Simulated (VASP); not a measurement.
# LiInIr (P-6m2) in VASP: a series of runs

The runs below take LiInIr through single point, with PBEsol.

Everything below comes from runs of VASP 6.6.1. Logs are shortened: lines on timing, memory, paths and dates and some standing lists are left out, and cuts for length are marked.

## (1) The cell of the first run

It takes space group P-6m2 (No. 187, hexagonal). Conventional cell: a = 4.278 Å, b = 4.278 Å, c = 2.877 Å, α = 90.00°, β = 90.00°, γ = 120.00°. Li (site symmetry -6m2) has 3 Ir at 2.47 Å and 6 In at 2.86 Å and 2 Li at 2.88 Å within 3.3 Å. Within 3.8 Å of In (site symmetry -6m2) lie 6 Li at 2.86 Å and 6 Ir at 2.86 Å and 2 In at 2.88 Å. Ir (site symmetry -6m2) has 3 Li at 2.47 Å and 6 In at 2.86 Å and 2 Ir at 2.88 Å within 3.3 Å.

## (2) Single point, PBEsol

INCAR reads:

```
PREC = Accurate ; ENCUT = 520
EDIFF = 1E-7 ; ISMEAR = 0
SIGMA = 0.15 ; LREAL = False
LASPH = True ; NELM = 80
ALGO = Fast ; ISIF = 2
LWAVE = False ; LCHARG = True
GGA = PS ; LELF = True
LVHAR = True ; NBANDS = 20
```

KPOINTS reads:

```
regular mesh
0
Gamma
  12 12 16
```

POSCAR reads:

```
LiInIr
1.0
    4.2784703082      0.0000000000      0.0000000000
   -2.1392351541      3.7052639763      0.0000000000
    0.0000000000      0.0000000000      2.8774771593
Li In Ir
1 1 1
Direct
    0.0000000000      0.0000000000      0.0000000000
    0.3333333333      0.6666666667      0.5000000000
    0.6666666667      0.3333333333      0.0000000000
```

Potentials or basis: VASP PAW PBE potentials, release 64 (Li_sv, In_d, Ir).

Run with:

```sh
$ cat potpaw_PBE.64/Li_sv/POTCAR potpaw_PBE.64/In_d/POTCAR potpaw_PBE.64/Ir/POTCAR > POTCAR
$ mpirun -np 1 vasp_std > vasp.out
```

OUTCAR:

```text
PREC = Accurate
   ENCUT = 520
   EDIFF = 1E-7
   ISMEAR = 0
   LREAL = False
   LASPH = True
   NELM = 80
   ISIF = 2
   GGA = PS

 ion  position               nearest neighbor table
   1  0.000  0.000  0.000-   3 2.47   3 2.47   3 2.47   2 2.86   2 2.86   2 2.86   2 2.86   2 2.86
                             2 2.86
   2  0.333  0.667  0.500-   3 2.86   3 2.86   1 2.86   1 2.86   3 2.86   3 2.86   1 2.86   1 2.86
                             1 2.86   1 2.86   3 2.86   3 2.86
   3  0.667  0.333  0.000-   1 2.47   1 2.47   1 2.47   2 2.86   2 2.86   2 2.86   2 2.86   2 2.86
                             2 2.86

  LATTYP: Found a hexagonal cell.
 ALAT       =     4.2784703082
 C/A-ratio  =     0.6725481193

  Lattice vectors:

 A1 = (   4.2784703082,   0.0000000000,   0.0000000000)
 A2 = (  -2.1392351541,   3.7052639763,   0.0000000000)
 A3 = (   0.0000000000,   0.0000000000,   2.8774771593)

Analysis of symmetry for initial positions (statically):
=====================================================================
 Subroutine PRICEL returns:
 Original cell was already a primitive cell.

 Routine SETGRP: Setting up the symmetry group for a
 hexagonal supercell.

 Subroutine GETGRP returns: Found 12 space group operations
 (whereof 12 operations were pure point group operations)
 out of a pool of 24 trial point group operations.

The static configuration has the point symmetry D_3h.

Analysis of symmetry for dynamics (positions and initial velocities):
=====================================================================
 Subroutine PRICEL returns:
 Original cell was already a primitive cell.

 Routine SETGRP: Setting up the symmetry group for a
 hexagonal supercell.

 Subroutine GETGRP returns: Found 12 space group operations
 (whereof 12 operations were pure point group operations)
 out of a pool of 24 trial point group operations.

The dynamic configuration has the point symmetry D_3h.

 Subroutine INISYM returns: Found 12 space group operations
 (whereof 12 operations are pure point group operations),
 and found     1 'primitive' translations

----------------------------------------------------------------------------------------

                                     Primitive cell

  volume of cell :      45.6162

  direct lattice vectors                    reciprocal lattice vectors
     4.278470308  0.000000000  0.000000000     0.233728395  0.134943152  0.000000000
    -2.139235154  3.705263976  0.000000000     0.000000000  0.269886304  0.000000000
     0.000000000  0.000000000  2.877477159     0.000000000  0.000000000  0.347526651

  length of vectors
     4.278470308  4.278470308  2.877477159     0.269886304  0.269886304  0.347526651

  position of ions in fractional coordinates (direct lattice)
     0.000000000  0.000000000  0.000000000
     0.333333333  0.666666667  0.500000000
     0.666666667  0.333333333  0.000000000

  ion indices of the primitive-cell ions
   primitive index   ion index
                 1           1
                 2           2
                 3           3

----------------------------------------------------------------------------------------

 KPOINTS: regular mesh

Automatic generation of k-mesh.
 Grid dimensions read from file:
 generate k-points for:   12   12   16

 Generating k-lattice:

  Cartesian coordinates                     Fractional coordinates (reciprocal lattice)
     0.019477366  0.011245263  0.000000000     0.083333333  0.000000000  0.000000000
     0.000000000  0.022490525  0.000000000     0.000000000  0.083333333  0.000000000
     0.000000000  0.000000000  0.021720416     0.000000000  0.000000000  0.062500000

  Length of vectors
     0.022490525  0.022490525  0.021720416

  Shift w.r.t. Gamma in fractional coordinates (k-lattice)
     0.000000000  0.000000000  0.000000000

 Subroutine IBZKPT returns following result:
 ===========================================

 Found    171 irreducible k-points:

 Following reciprocal coordinates:
            Coordinates               Weight
  0.000000  0.000000  0.000000      1.000000
  0.083333  0.000000  0.000000      6.000000
  0.166667  0.000000  0.000000      6.000000
  0.250000  0.000000  0.000000      6.000000
  0.333333  0.000000  0.000000      6.000000
  0.416667  0.000000  0.000000      6.000000
[... 16 lines left out ...]
  0.250000  0.000000  0.062500     12.000000
  0.333333  0.000000  0.062500     12.000000
 [... further k-points ...]
   k-points           NKPTS =    171   k-points in BZ     NKDIM =    171   number of bands    NBANDS=     20
   number of dos      NEDOS =    301   number of ions     NIONS =      3
   total plane-waves  NPLWV =  24576
   dimension x,y,z NGX =    32 NGY =   32 NGZ =   24
   dimension x,y,z NGXF=    64 NGYF=   64 NGZF=   48
   ions per type =               1   1   1
   NGX,Y,Z   is equivalent  to a cutoff of  12.43, 12.43, 13.87 a.u.
   NGXF,Y,Z  is equivalent  to a cutoff of  24.87, 24.87, 27.73 a.u.
 SYSTEM =  unknown system
   PREC   = accura    normal or accurate (medium, high low for compatibility)
   ISTART =      0    job   : 0-new  1-cont  2-samecut
   ICHARG =      2    charge: 1-file 2-atom 10-const
   ISPIN  =      1    spin polarized calculation?
   LNONCOLLINEAR =      F non collinear calculations
   LSORBIT =      F    spin-orbit coupling
   LASPH  =      T    aspherical Exc in radial PAW
   ENCUT  =  520.0 eV  38.22 Ry    6.18 a.u.   7.96  7.96  5.35*2*pi/ulx,y,z
   NELM   =     80;   NELMIN=  2; NELMDL= -5     # of ELM steps
   EDIFF  = 0.1E-06   stopping-criterion for ELM
   LREAL  =      F    real-space projection
   EDIFFG = 0.1E-05   stopping-criterion for IOM
   NSW    =      0    number of steps for IOM
   IBRION =     -1    ionic relax: 0-MD 1-quasi-New 2-CG
   NFREE  =      0    steps in history (QN), initial steepest desc. (CG)
   ISIF   =      2    stress and relaxation
   ISYM   =      2    0-nonsym 1-usesym 2-fastsym
   POTIM  = 0.5000    time-step for ionic-motion
   TEBEG  =    0.0;   TEEND  =   0.0 temperature during run
   PSTRESS=    0.0 pullay stress
   NELECT =      25.0000    total number of electrons
   NUPDOWN=      -1.0000    fix difference up-down
   EMIN   =  10.00;   EMAX   =-10.00  energy-range for DOS
   EFERMI =   0.00;   METHOD = LEGACY
   ISMEAR =     0;   SIGMA  =   0.15  broadening in eV -4-tet -1-fermi 0-gaus
   EFERMI_NEDOS =   21; number of points for ismear=-14 and -15
   IALGO  =     68    algorithm
   IMIX   =      4    mixing-type and parameters
     AMIX     =   0.40;   BMIX     =  1.00
     AMIX_MAG =   1.60;   BMIX_MAG =  1.00
  volume/ion in A,a.u.               =      15.21       102.61
  Fermi-wavevector in a.u.,A,eV,Ry     =   1.339723  2.531709 24.420518  1.794857
  Thomas-Fermi vector in A             =   2.468092
   LORBIT       =      0    0 simple, 1 ext, 2 COOP (PROOUT), +10 PAW based schemes
   GGA     = PS    functional components
   LHFCALC =     F    Hartree Fock is set to
   AEXX    =    0.0000 exact exchange contribution
   IVDW    =     0    specifies the selected vdW correction
   LEPSILON=     F    determine dielectric tensor
   LRPA    =     F    only Hartree local field effects (RPA)
 non-spin polarized calculation
 RMM-DIIS sequential band-by-band and
 Gauss-broadening in eV      SIGMA  =   0.15
  energy-cutoff  :      520.00
  volume of cell :       45.62
 maximum number of plane-waves:      1245
 NGX is ok and might be reduce to    32
   NGX = 15   NGY = 15   NGZ = 11

 number of electron      25.0000009 magnetization

 Free energy of the ion-electron system (eV)
  ---------------------------------------------------
  ext. energy  EPLUGINS =         0.00000000
  ---------------------------------------------------
  free energy    TOTEN  =       -15.24242083 eV

  energy without entropy =      -15.22625966  energy(sigma->0) =      -15.23434024

 E-fermi :   7.6915     XC(G=0): -11.7072

 val. band max:        7.6702449520   @ k =   0.4167   0.1667   0.0625
 cond. band min:       7.7113345354   @ k =   0.4167   0.1667   0.4375
 fundamental gap:      0.0410895834
 Fermi energy:         7.6914963233

 k-point     1 :       0.0000    0.0000    0.0000
  band No.  band energies     occupation
      1     -36.9919      2.00000
      2      -7.0419      2.00000
      3      -6.4137      2.00000
      4      -6.4137      2.00000
      5      -6.2567      2.00000
      6      -6.2567      2.00000
[... 12 lines left out ...]
     19      15.9462      0.00000
     20      23.5437      0.00000

 k-point     2 :       0.0833    0.0000    0.0000
  band No.  band energies     occupation
      1     -36.9918      2.00000
      2      -7.0407      2.00000
      3      -6.4166      2.00000
      4      -6.4111      2.00000
      5      -6.2572      2.00000
      6      -6.2568      2.00000
[... 12 lines left out ...]
     19      16.0899      0.00000
     20      23.3986      0.00000

 k-point     3 :       0.1667    0.0000    0.0000
  band No.  band energies     occupation
      1     -36.9916      2.00000
      2      -7.0372      2.00000
      3      -6.4244      2.00000
      4      -6.4038      2.00000
      5      -6.2584      2.00000
      6      -6.2570      2.00000
[... 12 lines left out ...]
     19      17.0306      0.00000
     20      22.9882      0.00000

 k-point     4 :       0.2500    0.0000    0.0000
  band No.  band energies     occupation
      1     -36.9913      2.00000
      2      -7.0326      2.00000
      3      -6.4348      2.00000
      4      -6.3938      2.00000
      5      -6.2602      2.00000
      6      -6.2572      2.00000
[... 429 lines left out ...]
 k-point    23 :       0.2500    0.0000    0.0625
  band No.  band energies     occupation
      1     -36.9908      2.00000
      2      -6.9961      2.00000
      3      -6.4321      2.00000
      4      -6.3924      2.00000
      5      -6.2785      2.00000
      6      -6.2769      2.00000
[... 12 lines left out ...]
     19      18.9419      0.00000
     20      21.8438      0.00000

 k-point    24 :       0.3333    0.0000    0.0625
  band No.  band energies     occupation
      1     -36.9904      2.00000
      2      -6.9915      2.00000
      3      -6.4415      2.00000
      4      -6.3821      2.00000
      5      -6.2800      2.00000
      6      -6.2775      2.00000
[... 12 lines left out ...]
     19      20.1839      0.00000
     20      21.4220      0.00000

 [... further k-points ...]

------------------------ aborting loop because EDIFF is reached ----------------------------------------

  FORCE on cell =-STRESS in cart. coord.  units (eV):
  Direction    XX          YY          ZZ          XY          YZ          ZX
  --------------------------------------------------------------------------------------
  -------------------------------------------------------------------------------------
  Total        0.0711855      0.0711855      0.0133936     -0.0000000     -0.0000000     -0.0000000
  in kB        2.5002441      2.5002441      0.4704238     -0.0000000     -0.0000000     -0.0000000
  external PRESSURE =       1.8236374 kB  Pullay stress =       0.0000000 kB

 VOLUME and BASIS-vectors are now :
 -----------------------------------------------------------------------------
  energy-cutoff  :      520.00
  volume of cell :       45.62
      direct lattice vectors                 reciprocal lattice vectors
     4.278470308  0.000000000  0.000000000     0.233728395  0.134943152  0.000000000
    -2.139235154  3.705263976  0.000000000     0.000000000  0.269886304  0.000000000
     0.000000000  0.000000000  2.877477159     0.000000000  0.000000000  0.347526651

 POSITION                                       TOTAL-FORCE (eV/Angst)
 -----------------------------------------------------------------------------------
      0.00000      0.00000      0.00000         0.000000     -0.000000      0.000000
     -0.00000      2.47018      1.43874        -0.000000      0.000000      0.000000
      2.13924      1.23509      0.00000        -0.000000      0.000000      0.000000
 -----------------------------------------------------------------------------------
    total drift:                                0.000000     -0.000000     -0.000000

  FREE ENERGIE OF THE ION-ELECTRON SYSTEM (eV)
  ---------------------------------------------------
  free  energy   TOTEN  =       -15.2424208343 eV

  energy  without entropy=      -15.2262596552  energy(sigma->0) =      -15.23434024
```

Run time: 3.5 min. Hardware: 1 thread of Intel Xeon Platinum 8375C at 2.90GHz (Ice Lake), shared host; peak memory 0.3 GiB.

Results:

```
Free energy            : -15.2424 eV
Band gap on the k mesh : zero (an odd number of electrons rules out a gap without spin polarisation)
```

Caveat: the cutoff is under 1.25 times the usual one of these potentials, so pressure, stress and relaxed cells hold a basis-set (Pulay) error; the PAW data sets were made with another functional, which shifts forces and pressure a little; spin-orbit coupling is left out, which moves the levels of the heavy elements.

## (3) Single point, PBEsol

INCAR reads:

```
PREC = Accurate ; ENCUT = 520
EDIFF = 1E-6 ; ISMEAR = 0
SIGMA = 0.15 ; LREAL = F
LASPH = T ; NELM = 100
ALGO = Fast ; ISIF = 2
LWAVE = F ; LCHARG = T
GGA = PS ; LELF = T
LVHAR = T ; NBANDS = 20
```

KPOINTS reads:

```
Automatic mesh
0
Gamma
  12 12 18
```

POSCAR is that of step 2.

Potentials or basis: VASP PAW PBE potentials, release 64 (Li_sv, In_d, Ir).

Run with:

```sh
$ cat potpaw_PBE.64/Li_sv/POTCAR potpaw_PBE.64/In_d/POTCAR potpaw_PBE.64/Ir/POTCAR > POTCAR
$ mpirun -np 1 vasp_std > vasp.out
```

Run time: 2.1 min. Hardware: 1 thread of Intel Xeon Platinum 8375C at 2.90GHz (Ice Lake), shared host; peak memory 0.31 GiB.

The run converged. Its results:

```
Free energy            : -15.2424 eV
Band gap on the k mesh : zero (an odd number of electrons rules out a gap without spin polarisation)
```

Levels at points of the mesh, in eV from the Fermi level:
```tsv
k point	band 10	band 11	band 12	band 13	band 14	band 15
(0.00, 0.00, 0.00)	-3.46	-0.20	-0.20	3.12	3.12	4.50
(0.50, 0.00, 0.00)	-1.84	-1.73	-0.91	-0.49	-0.19	5.08
(0.00, 0.00, 0.50)	-2.68	-1.81	-1.81	2.44	5.81	5.81
(0.50, 0.00, 0.50)	-1.24	-1.24	-1.16	0.04	2.72	3.91
```

Caveat: the cutoff is under 1.25 times the usual one of these potentials, so pressure, stress and relaxed cells hold a basis-set (Pulay) error; the PAW data sets were made with another functional, which shifts forces and pressure a little; spin-orbit coupling is left out, which moves the levels of the heavy elements.
